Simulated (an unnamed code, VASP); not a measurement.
# CdTe in two plane-wave programs, part 2 of 2

Aim: how closely do two programs agree when they are given the same cell, functional and k mesh?

VASP 6.6.1 and the unnamed code.

So far: Set-up; VASP: zone-centre phonons, PBEsol with D3(BJ); the unnamed code: zone-centre phonons, PBEsol with D3(BJ); Comparison.

### 5. VASP: relaxation of cell and atoms, HSE06

Level of this step: HSE06; plane waves and PAW (Te, Cd) (VASP).

The relaxed volume is the usual yardstick between codes: its relative difference is about their pressure difference at one cell divided by the bulk modulus. The cell compared in this pair holds 70.73 Å³, against 66.02 Å³ for the pair before.

INCAR

```
SYSTEM = CdTe
PREC = Accurate
ENCUT = 450
EDIFF = 1E-07
NELM = 100
ISMEAR = 0
SIGMA = 0.03
LREAL = .FALSE.
ALGO = Normal
LHFCALC = .TRUE.
AEXX = 0.25
GGA = PE
HFSCREEN = 0.2
LASPH = .TRUE.
NBANDS = 15
PRECFOCK = Fast
LORBIT = 11
LWAVE = .FALSE.
LCHARG = .FALSE.
KPAR = 2
IBRION = 2
NSW = 50
ISIF = 3
EDIFFG = -0.002
```

POSCAR

```
CdTe
1.0
    0.0000000000      3.2824287146      3.2824287146
    3.2824287146      0.0000000000      3.2824287146
    3.2824287146      3.2824287146      0.0000000000
Te Cd
1 1
Direct
    0.7500000000      0.7500000000      0.7500000000
    0.0000000000      0.0000000000      0.0000000000
```

KPOINTS

```
Automatic mesh
0
Gamma
4 4 4
0 0 0
```

PAW data sets: Te and Cd (PBE family, release 64).

Launch:

```sh
> mpirun -np 2 vasp_std
```

Numbers of over 12 decimals in the logs are rounded to 6 here.

The log of the run:

```text
[banner, memory and clock lines left out]
running    2 mpi-ranks, on    1 nodes
[...]
LDA part: xc-table for (Slater+PW92), standard interpolation
 found WAVECAR, reading the header
 POSCAR, INCAR and KPOINTS ok, starting setup
[...]
reading WAVECAR
 the WAVECAR file was read successfully
 initial charge from wavefunction
 entering main loop
       N       E                     dE             d eps       ncg     rms          rms(c)
DAV:   1    -0.601078976190E+01   -0.60108E+01   -0.13481E+00   240   0.977E+00    0.949E+00
DAV:   2    -0.601495285953E+01   -0.41631E-02   -0.72014E-02   268   0.320E+00    0.625E+00
DAV:   3    -0.601258586453E+01    0.23670E-02   -0.72513E-03   282   0.100E+00    0.384E+00
DAV:   4    -0.601207228771E+01    0.51358E-03   -0.86794E-04   275   0.269E-01    0.230E+00
[...]
DAV:  13    -0.601195445791E+01   -0.32725E-06   -0.39471E-08   197   0.134E-03    0.221E-02
DAV:  14    -0.601195459116E+01   -0.13325E-06   -0.20861E-08   197   0.996E-04    0.131E-02
[...]
DAV:   8    -0.601196549091E+01    0.21277E-06   -0.26441E-08   148   0.167E-03    0.517E-03
DAV:   9    -0.601196539238E+01    0.98530E-07   -0.11472E-08   120   0.111E-03
   2 F= -.60119654E+01 E0= -.60119654E+01  d E =-.107422E-04
 trial-energy change:   -0.000011  1 .order   -0.000012   -0.000034    0.000010
 step:   0.7414(harm=  0.7722)  dis= 0.00000  next Energy=    -6.011967 (dE=-0.121E-04)
[...]
N       E                     dE             d eps       ncg     rms          rms(c)
DAV:   1    -0.601198741787E+01   -0.21927E-04   -0.49378E-04   247   0.273E-01    0.350E-02
DAV:   2    -0.601197048790E+01    0.16930E-04   -0.20262E-05   240   0.759E-02    0.129E-02
DAV:   3    -0.601196656940E+01    0.39185E-05   -0.96415E-06   275   0.385E-02    0.104E-02
DAV:   4    -0.601196639063E+01    0.17877E-06   -0.14156E-06   261   0.100E-02    0.780E-03
DAV:   5    -0.601196652261E+01   -0.13197E-06   -0.15571E-07   148   0.244E-03    0.484E-03
DAV:   6    -0.601196663556E+01   -0.11296E-06   -0.34902E-08   120   0.134E-03    0.304E-03
DAV:   7    -0.601196670486E+01   -0.69293E-07   -0.71726E-09   120   0.831E-04
   3 F= -.60119667E+01 E0= -.60119667E+01  d E =-.120546E-04
[...]
reached required accuracy - stopping structural energy minimisation
```

Parts of OUTCAR (step 5):

```text
  Total        0.0005995      0.0005995      0.0005995     -0.0000000     -0.0000000      0.0000000
  in kB        0.0135635      0.0135635      0.0135635     -0.0000000     -0.0000000      0.0000000
  external PRESSURE =       0.0135635 kB  Pullay stress =       0.0000000 kB

 POSITION                                       TOTAL-FORCE (eV/Angst)
 -----------------------------------------------------------------------------------
      4.92555      4.92555      4.92555         0.000000      0.000000      0.000000
      0.00000      0.00000      0.00000        -0.000000     -0.000000     -0.000000
 -----------------------------------------------------------------------------------
    total drift:                               -0.000000      0.000001      0.000000

  FREE ENERGIE OF THE ION-ELECTRON SYSTEM (eV)
  ---------------------------------------------------
  free  energy   TOTEN  =        -6.0119667049 eV

  energy  without entropy=       -6.0119667048  energy(sigma->0) =       -6.01196670

 reached required accuracy - stopping structural energy minimisation

[... 3 further parts left out ...]
[key lines of the parts left out:]
E-fermi :   1.6174
```

### 6. The unnamed code: relaxation of cell and atoms, HSE06

The same cell, functional, mesh and smearing now go to the unnamed code, which takes its cutoff from its data sets.

The cell comes out of the VASP series on this material, whose earlier steps may have relaxed, scaled or displaced it; both programs get it as it stands.

input.yaml

```yaml
crystal:
  lattice:
    - [0.0, 3.2824287146, 3.2824287146]
    - [3.2824287146, 0.0, 3.2824287146]
    - [3.2824287146, 3.2824287146, 0.0]
  atoms:
    - { symbol: Te, position: [0.75, 0.75, 0.75] }
    - { symbol: Cd, position: [0.0, 0.0, 0.0] }
hamiltonian:
  xc: { exchange: pbe, correlation: pbe, exx: { coeff: 0.25, omega: 0.2 } }
  pseudopotentials: { kind: paw }
kpoints:
  mp_grid: { grid: [4, 4, 4] }
scf:
  occupations: { method: gaussian, width: 0.03 }
relax:
  f_tol: 0.01
  max_steps: 60
  cell: { stress_tol: 0.05 }
output:
  forces: true
  stress: true
```

Launch:

```sh
> dft run input.yaml --threads 4 --pin off --max-ram 9216MiB --backend cpu --events-out ev --progress --plain --runs-dir out
```

The log of the run:

```text
[...]
Crystal: 2 atoms, lattice volume = 70.732 Å³
Basis set: ecut = 420 eV, 1411 PW (Γ), exchange–correlation on 64×64×64 points (8 copies of the dense FFT grid, shifted against one another)
Bands: 22, of which v1, the nominal top of the filled ones, is band 18 counted from 1 (17 counted from 0)
Symmetry: 24 space group operations
[...]
k-points: 8 of 64 (time reversal used)
[...]
--- Relaxed structure (3 steps of the walk, 3 accepted, 1 SCFs on fresh bases) ---
  F+E_penalty+E_count = -15243.59800829 eV   max|allowed force component| = 3.600e-17 eV/Å   (the final SCF, on the basis selected at the relaxed cell)
  cell:  # Å, volume = 70.9868 Å³
    - [0, 3.286366, 3.286366]
    - [3.286366, 0, 3.286366]
    - [3.286366, 3.286366, 0]
  atoms:
    - { symbol: Te, position: [0.750000, 0.750000, 0.750000] }
    - { symbol: Cd, position: [0, 0, 0] }
[key lines of the parts left out:]
Free energy (F): -15243.598008 eV
Fermi energy:    7.158808 eV
P = ⅓ Tr σ = -0.0008 GPa (-0.008 kbar)
```

It took 26 s on 4 threads of Arm Neoverse V1, shared host; peak memory 0.96 GiB.

### 7. Comparison

What differs besides the data sets and the points named for the pairs above, as far as they apply: exact exchange at q = 0 is treated differently, which shows on coarse meshes; VASP keeps PBE cores, the unnamed code makes them for the functional; both relaxations stop at a tolerance, which leaves soft axes loose, and VASP keeps its plane-wave basis; the unnamed code adds a Pulay correction to the stress that steers its cell, VASP none; VASP takes a coarser grid for exact exchange (PRECFOCK = Fast). Total energies have different zeros and are not compared.

Both answers:

```
                                         quantity  unnamed  VASP  difference
                                      volume (Å³)   70.99  70.81     +0.24 %
edge a after relaxation, in the typed setting (Å)   4.648  4.644     +0.08 %
```

The walks stopped with 0.00 GPa left in the unnamed code and 0.00 GPa in VASP; each walk ends within a tolerance, so the volume difference is uncertain by about these residues over the bulk modulus, most in soft cells.

### 8. What came out

| Property | Result |
| --- | --- |
| difference in mode 4 to 6 (zone-centre phonons, PBEsol with D3(BJ)) | -1.2 % |
| difference in volume (relaxation of cell and atoms, HSE06) | 0.24 % |

What this shows: The difference in mode 4 to 6 is -1.2 % (zone-centre phonons, PBEsol with D3(BJ)), within the 3 % picked in this series as the mark of a large difference. How closely two codes agree says nothing of how well the functional describes the real material.

[Lines on the potential files, build, host, timing and source positions are cut from VASP's logs without a mark.]

[Logs are printed without paths, hosts, clocks, repeated set-up lines and the standing remarks that a program may print on its own settings, such as how far it seeks lower states.]

[Hosts, paths, dates, database ids (printed as entryN), source tags and the programs' standing remarks are cut or masked in the printed files.]
